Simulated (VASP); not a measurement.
# CdBr under several levels and settings

Several runs on CdBr, each with its own level, job or cell. The steps: relaxation of the start cell, second relaxation, reference run, self-consistent run (PBEsol, atoms displaced), changed input, relaxing cell and atoms (r2SCAN, cell compressed, through ASE) and total and projected DOS (TB-mBJ). The cell is invented: other elements were put on sites of a known structure type. It may not be a known or stable phase. Left out of this account: 3 further runs (core levels: it ended without a result to show; density of states: its DOS was misread; orbitals: starting orbitals for a run that is left out).

Program: VASP 6.6.1. Level of theory: PBE; plane waves and PAW (Cd, Br), in the first sound run; inputs show where later runs differ. Results are calculated unless marked as measured.

Most raw output is cut from this account.

### Step 1. The starting structure

Before any relaxation, the start is as follows. Symmetry: P4/mmm, No. 123, tetragonal system. Conventional cell: a = 3.363 Å, b = 3.363 Å, c = 4.844 Å, α = 90.00°, β = 90.00°, γ = 90.00°. Nearest to Cd lie 4 Cd at 3.36 Å and 8 Br at 3.39 Å. Br has 4 Br at 3.36 Å and 8 Cd at 3.39 Å nearest. Farther neighbours and most contacts between anions are not listed.

### Step 2. Relaxation of the start cell

Properties are meant for the cell that this level of theory prefers, so cell and atoms are relaxed first (ISIF = 3) until forces and stress are small; EDIFFG sets the threshold. PBE, the usual starting point, adds the gradient of the density.

Input file INCAR:

```
SYSTEM = CdBr
PREC = Accurate
ENCUT = 400
EDIFF = 1E-06
NELM = 100
ISMEAR = -1
SIGMA = 0.05
LREAL = .FALSE.
ALGO = Normal
GGA = PE
LORBIT = 11
LWAVE = .FALSE.
LCHARG = .FALSE.
IBRION = 2
NSW = 60
ISIF = 3
EDIFFG = -0.01
```

Input file POSCAR:

```
CdBr
1.0
    3.3632311200      0.0000000000      0.0000000000
    0.0000000000      3.3632311200      0.0000000000
    0.0000000000      0.0000000000      4.8437139000
Cd Br
1 1
Direct
    0.0000000000      0.0000000000      0.0000000000
    0.5000000000      0.5000000000      0.5000000000
```

Input file KPOINTS:

```
Automatic mesh
0
Gamma
7 7 5
0 0 0
```

Potentials, in the order of the species: Cd and Br (PBE family, release 64).

Command:

```
> mpirun -np 1 vasp_std
```

The job ended after 42 s (1 MPI rank of Intel Xeon Platinum 8488C (Sapphire Rapids), shared host; peak memory 0.15 GiB).

This run has no spin polarisation. Its electron count is odd, so without a moment it is a metal by construction. The k-mesh is coarse for a metal. The run keeps the 16 symmetry operations of its start, so it cannot find a distortion of lower symmetry.

Step by step:

```csv
step,energy less that of the first step (eV),largest force (eV/Å),pressure (GPa),volume (Å³)
1,0.0000,0.0000,-0.34,54.79
2,-0.1506,0.0000,-0.02,54.20
3,-0.2507,0.0000,0.47,53.31
4,-0.3470,0.0000,1.71,50.64
5,-0.3603,0.0000,-0.24,53.87
6,-0.3609,0.0000,0.06,53.30
7,-0.3609,0.0000,0.03,53.35
8,-0.3610,0.0000,0.01,53.39
9,-0.3611,0.0000,-0.02,53.44
```

```csv
cell as run,before,after,change
a (Å),3.363,3.778,+12.3 %
b (Å),3.363,3.778,+12.3 %
c (Å),4.844,3.744,-22.7 %
volume (Å³/atom),27.39,26.72,-2.5 %
```

Final coordinates:

```
Cd Br
1.0
     3.77811    0.00000    0.00000
     0.00000    3.77811    0.00000
     0.00000    0.00000    3.74397
Cd Br
1 1
Direct
  0.00000 0.00000 0.00000
  0.50000 0.50000 0.50000
```

This step gave:

* electrons: 19
* bands: 13
* irreducible k-points: 30
* symmetry operations: 16
* free energy (TOTEN): -2.787 eV
* energy at zero smearing: -2.778 eV
* Fermi energy: 2.264 eV
* pressure: -0.02048 GPa
* metallic: yes
* SCF cycles over all ionic steps: 65

It ends with forces that vanish by symmetry and a pressure of -0.02 GPa.

### Step 3. Second relaxation

A relaxation keeps the plane waves of the cell it began with, so it is repeated from the new cell, on a basis made for it. The mesh changes with the cell too.

INCAR is that of step 2.

Input file POSCAR:

```
CdBr
1.0
    3.7781070879      0.0000000000      0.0000000000
    0.0000000000      3.7781070879      0.0000000000
    0.0000000000      0.0000000000      3.7439679470
Cd Br
1 1
Direct
    0.0000000000      0.0000000000      0.0000000000
    0.5000000000      0.5000000000      0.5000000000
```

Input file KPOINTS:

```
Automatic mesh
0
Gamma
6 6 6
0 0 0
```

Command:

```
> mpirun -np 1 vasp_std
```

It took 53 s on 1 MPI rank; peak memory 0.16 GiB.

Relaxation path:

```csv
step,energy less that of the first step (eV),largest force (eV/Å),pressure (GPa),volume (Å³)
1,0.0000,0.0000,-0.35,53.44
2,-0.0007,0.0000,-0.12,52.99
3,-0.0007,0.0000,0.10,52.63
4,-0.0008,0.0000,0.04,52.77
5,-0.0008,0.0000,0.00,52.82
6,-0.0008,0.0000,0.01,52.80
7,-0.0008,0.0000,0.02,52.78
8,-0.0008,0.0000,0.01,52.79
9,-0.0009,0.0000,0.03,52.80
```

```csv
"conventional cell, symmetrised",before,after,change
a (Å),3.778,3.752,-0.7 %
b (Å),3.778,3.752,-0.7 %
c (Å),3.744,3.752,+0.2 %
volume (Å³/atom),26.72,26.40,-1.2 %
```

Final coordinates:

```xyz
2
Lattice="3.7542 0.0000 0.0000 0.0000 3.7542 0.0000 0.0000 0.0000 3.7462" Properties=species:S:1:pos:R:3 pbc="T T T"
Cd    0.0000    0.0000    0.0000
Br    1.8771    1.8771    1.8731
```

Numbers from this step:

```
irreducible k-points            : 40
free energy (TOTEN)             : -2.804 eV
energy at zero smearing         : -2.795 eV
Fermi energy                    : 2.346 eV
pressure                        : 0.02913 GPa
SCF cycles over all ionic steps : 51
```

It ends with forces that vanish by symmetry and a pressure of 0.03 GPa.

### Step 4. Reference run

A single point gives energy, forces and stress at these settings.

Edit INCAR of step 3 so:

```diff
@@ -13,5 +13,2 @@
 LCHARG = .FALSE.
-IBRION = 2
-NSW = 60
-ISIF = 3
-EDIFFG = -0.01
+ISIF = 2
```

Input file POSCAR:

```
CdBr
1.0
    3.7515696700      0.0000000000      0.0000000000
    0.0000000000      3.7515696700      0.0000000000
    0.0000000000      0.0000000000      3.7515696700
Cd Br
1 1
Direct
    0.0000000000      0.0000000000      0.0000000000
    0.5000000000      0.5000000000      0.5000000000
```

KPOINTS is that of step 3.

The relaxed cell was symmetrised before this step.

Command:

```
> mpirun -np 1 vasp_std
```

The job ended after 5.8 s (1 MPI rank; peak memory 0.14 GiB).

Numbers from this step:

| Quantity | Value |
| --- | --- |
| SCF cycles | 12 |
| irreducible k-points | 20 |
| symmetry operations | 48 |
| free energy (TOTEN) | -2.802 eV |
| energy at zero smearing | -2.793 eV |
| pressure | 0.003266 GPa |

The pressure is 0.00 GPa and the largest force 0.000 eV/Å.

### Step 5. Self-consistent run (PBEsol, atoms displaced), changed input

This step: PBEsol, spin-polarised from a ferromagnetic start; plane waves and PAW (Cd, Br); invented cell (VASP 6.6.1).

A single point gives energy, forces and stress at these settings. PBEsol restores the gradient expansion of exchange and is tuned for the cells of solids. Some settings are moved from the usual, to see what they do.

Input file INCAR:

```
SYSTEM = CdBr
PREC = Accurate
ENCUT = 400
EDIFF = 1E-06
NELM = 100
ISMEAR = 1
SIGMA = 0.1
LREAL = .FALSE.
ALGO = VeryFast
GGA = PS
ISPIN = 2
MAGMOM = 0.5 0
LORBIT = 11
LWAVE = .FALSE.
LCHARG = .FALSE.
ISIF = 2
ISYM = 3
```

Input file POSCAR:

```
CdBr
1.0
    3.7515696700      0.0000000000      0.0000000000
    0.0000000000      3.7515696700      0.0000000000
    0.0000000000      0.0000000000      3.7515696700
Cd Br
1 1
Direct
   -0.0077030000     -0.0078920000     -0.0015210000
    0.5003420000      0.4960110000      0.5064770000
```

KPOINTS is that of step 4.

Command:

```
> mpirun -np 1 vasp_std
```

The job ended after 25 s (1 MPI rank).

The run ended with an error.

VASP's message: “internal error in CHECK_FULL_KPOINTS: KPOINTS_FULL not properly initialised”. No number of this run is used.

ISYM = 3 is meant for hybrids and fails here together with this job; the default ISYM avoids it.

### Step 6. Relaxing cell and atoms (r2SCAN, through ASE)

This step: r2SCAN, spin-polarised from a ferromagnetic start; plane waves and PAW (Cd, Br); invented cell (VASP 6.6.1).

The start need not lie at this functional's minimum. ISIF = 3 frees volume, shape and positions, and EDIFFG sets the threshold on forces and stress at which the search stops. r2SCAN adds the kinetic-energy density, costs more than a GGA and is run with LASPH.

Input file run.py:

```python
import numpy as np
from ase.calculators.vasp import Vasp
from ase.io import read

atoms = read('CdBr.cif')

calc = Vasp(
    xc='r2scan',
    pp='PBE',
    prec='Accurate',
    encut=400,
    ediff=1e-06,
    nelm=100,
    ismear=0,
    sigma=0.01,
    lreal=False,
    algo='Normal',
    lasph=True,
    ispin=2,
    lorbit=11,
    lwave=False,
    lcharg=False,
    ibrion=2,
    nsw=60,
    isif=3,
    ediffg=-0.01,
    pp_version='64',
    setups={'Cd': '', 'Br': ''},
    kpts=(6, 6, 6),
    gamma=True,
    txt='vasp.out',
    magmom=[0.5, 0.0],
)
atoms.calc = calc

print("energy (eV):", round(atoms.get_potential_energy(), 6))
print("Fermi level (eV):", round(calc.get_fermi_level(), 4))
print("forces (eV/A):")
print(np.round(atoms.get_forces(), 4))
print("stress (GPa, Voigt, tension positive):", np.round(atoms.get_stress() * 160.21766, 3))
print("magnetic moment (muB):", round(atoms.get_magnetic_moment(), 3))
print("cell (A, degrees):", np.round(atoms.cell.cellpar(), 4))
print("volume (A^3):", round(atoms.get_volume(), 4))
print("positions:")
print(np.round(atoms.get_scaled_positions(), 5))
```

Input file CdBr.cif:

```cif
data_CdBr
_cell_length_a 3.59506908
_cell_length_b 3.59506908
_cell_length_c 3.59506908
_cell_angle_alpha 90.00000000
_cell_angle_beta 90.00000000
_cell_angle_gamma 90.00000000
_space_group_name_H-M_alt 'P1'
_space_group_name_Hall 'P 1'
_space_group_IT_number 1
loop_
_space_group_symop_operation_xyz
'x,y,z'
loop_
_atom_site_label
_atom_site_type_symbol
_atom_site_symmetry_multiplicity
_atom_site_Wyckoff_symbol
_atom_site_fract_x
_atom_site_fract_y
_atom_site_fract_z
_atom_site_occupancy
Cd1 Cd 1 a 0.0000000000 0.0000000000 0.0000000000 1
Br1 Br 1 a 0.5000000000 0.5000000000 0.5000000000 1
```

Command:

```
> export ASE_VASP_COMMAND="mpirun -np 1 vasp_std"
> python run.py
```

The job ended after 1.9 min (1 MPI rank; peak memory 0.16 GiB).

The PAW data sets were made with PBE, which is usual practice but a small mismatch for other functionals. After so large a change of volume the plane waves of the start cell no longer fit, so the final stress carries a basis-set error. The run keeps the 48 symmetry operations of its start, so it cannot find a distortion of lower symmetry.

Relaxation path:

```csv
step,energy less that of the first step (eV),largest force (eV/Å),pressure (GPa),volume (Å³)
1,0.0000,0.0000,4.20,46.46
2,-0.0548,0.0000,0.31,50.68
3,-0.0552,0.0000,-0.05,51.17
```

```csv
"conventional cell, symmetrised",before,after,change
a (Å),3.595,3.713,+3.3 %
b (Å),3.595,3.713,+3.3 %
c (Å),3.595,3.713,+3.3 %
volume (Å³/atom),23.23,25.58,+10.1 %
```

The relaxed structure:

```xyz
2
Lattice="3.7125 0.0000 0.0000 0.0000 3.7125 0.0000 0.0000 0.0000 3.7125" Properties=species:S:1:pos:R:3 pbc="T T T"
Cd    0.0000    0.0000    0.0000
Br    1.8563    1.8563    1.8563
```

Numbers from this step:

```yaml
free_energy_toten: -33.88 eV
energy_at_zero_smearing: -33.88 eV
fermi_energy: 2.690 eV
pressure: -0.04925 GPa
moment_of_the_cell_from_the_last_line_of_the_log: 0.2963 μB
scf_cycles_over_all_ionic_steps: 31
```

Spin moment in the PAW sphere by atom:

```csv
atom,spin moment in the PAW sphere (μB)
Cd1,0.114
Br2,0.063
```

It ends with forces that vanish by symmetry and a pressure of -0.05 GPa.

### Step 7. Total and projected DOS (TB-mBJ)

This step: TB-mBJ; plane waves and PAW (Cd, Br); invented cell (VASP 6.6.1).

A density of states needs more k-points than a total energy; ISMEAR = -5 takes tetrahedra, and LORBIT projects the states on the PAW spheres. The mesh is finer than in the run before. TB-mBJ is a local potential fitted to gaps: it costs far less than a hybrid but gives no energy.

Input file INCAR:

```
SYSTEM = CdBr
PREC = Accurate
ENCUT = 400
EDIFF = 1E-06
NELM = 150
ISMEAR = -5
SIGMA = 0.02
LREAL = .FALSE.
ALGO = Normal
METAGGA = MBJ
LASPH = .TRUE.
LORBIT = 11
LWAVE = .FALSE.
LCHARG = .FALSE.
NEDOS = 2001
```

Input file POSCAR:

```
CdBr
1.0
    3.7515696700      0.0000000000      0.0000000000
    0.0000000000      3.7515696700      0.0000000000
    0.0000000000      0.0000000000      3.7515696700
Cd Br
1 1
Direct
    0.0000000000      0.0000000000      0.0000000000
    0.5000000000      0.5000000000      0.5000000000
```

Input file KPOINTS:

```
Automatic mesh
0
Gamma
9 9 9
0 0 0
```

Command:

```
> mpirun -np 1 vasp_std
```

It took 2.9 min on 1 MPI rank; peak memory 0.16 GiB.

The electronic loop ended without reaching EDIFF, so its numbers are not used.

At the end rms(c) stands at 4e+00, with no steady fall over the second half of the cycles shown.

### Step 8. What came out

| Property | Result |
| --- | --- |
| relaxed volume (PBE, 6×6×6 mesh) | 26.40 Å³/atom |
| relaxed conventional cell a, b, c (PBE, 6×6×6 mesh) | 3.752, 3.752, 3.752 Å |
| space group after relaxing, within 0.02 Å (lengths above averaged to it) | Pm-3m (No. 221) |
| pressure (PBE, 6×6×6 mesh) | 0.00327 GPa |
| relaxed volume (r2SCAN, 6×6×6 mesh, cell compressed, ferromagnetic start) | 25.58 Å³/atom |
| relaxed conventional cell a, b, c (r2SCAN, 6×6×6 mesh, cell compressed, ferromagnetic start) | 3.713, 3.713, 3.713 Å |
| space group after relaxing, within 0.02 Å (held by the run) (r2SCAN, 6×6×6 mesh, cell compressed, ferromagnetic start) | Pm-3m (No. 221) |

Total energies from different functionals or data sets have different zeros and can't be compared. Not obtained: self-consistent run (PBEsol, atoms displaced), changed input, because the run crashed. Not obtained: total and projected DOS (TB-mBJ), because the run did not converge. Relaxation of the start cell: The cell shrank by 2.5 % in volume. Second relaxation: The cell shrank by 1.2 % in volume. Relaxing cell and atoms (r2SCAN, cell compressed, through ASE): The cell grew by 10.1 % in volume. Relaxing cell and atoms (r2SCAN, cell compressed, through ASE): Of the spin moment in the PAW sphere by atom, the largest in size is 0.114 μB, on Cd1. Spin-orbit coupling is left out; it would split some degenerate bands. The k-sampling is coarse for a metal, so the Fermi level, moments, pressures and the shape of the cell carry errors. With an odd electron count and no spin the cell is a metal by construction. No search among competing phases was made. All values are for a static lattice at zero temperature.

[Lines on the potential files, build, host, timing and source positions are cut from VASP's logs without a mark.]

[Logs are printed without paths, hosts, clocks, repeated set-up lines and the standing remarks that a program may print on its own settings, such as how far it seeks lower states.]

[Hosts, paths, dates, database ids (printed as entryN), source tags and the programs' standing remarks are cut or masked in the printed files.]

[A measured line is paired with the nearest computed mode of its activity, which favours agreement.]

[In band tables of VASP the shares of atoms and orbitals are scaled to a sum of 1 inside the atoms' spheres.]
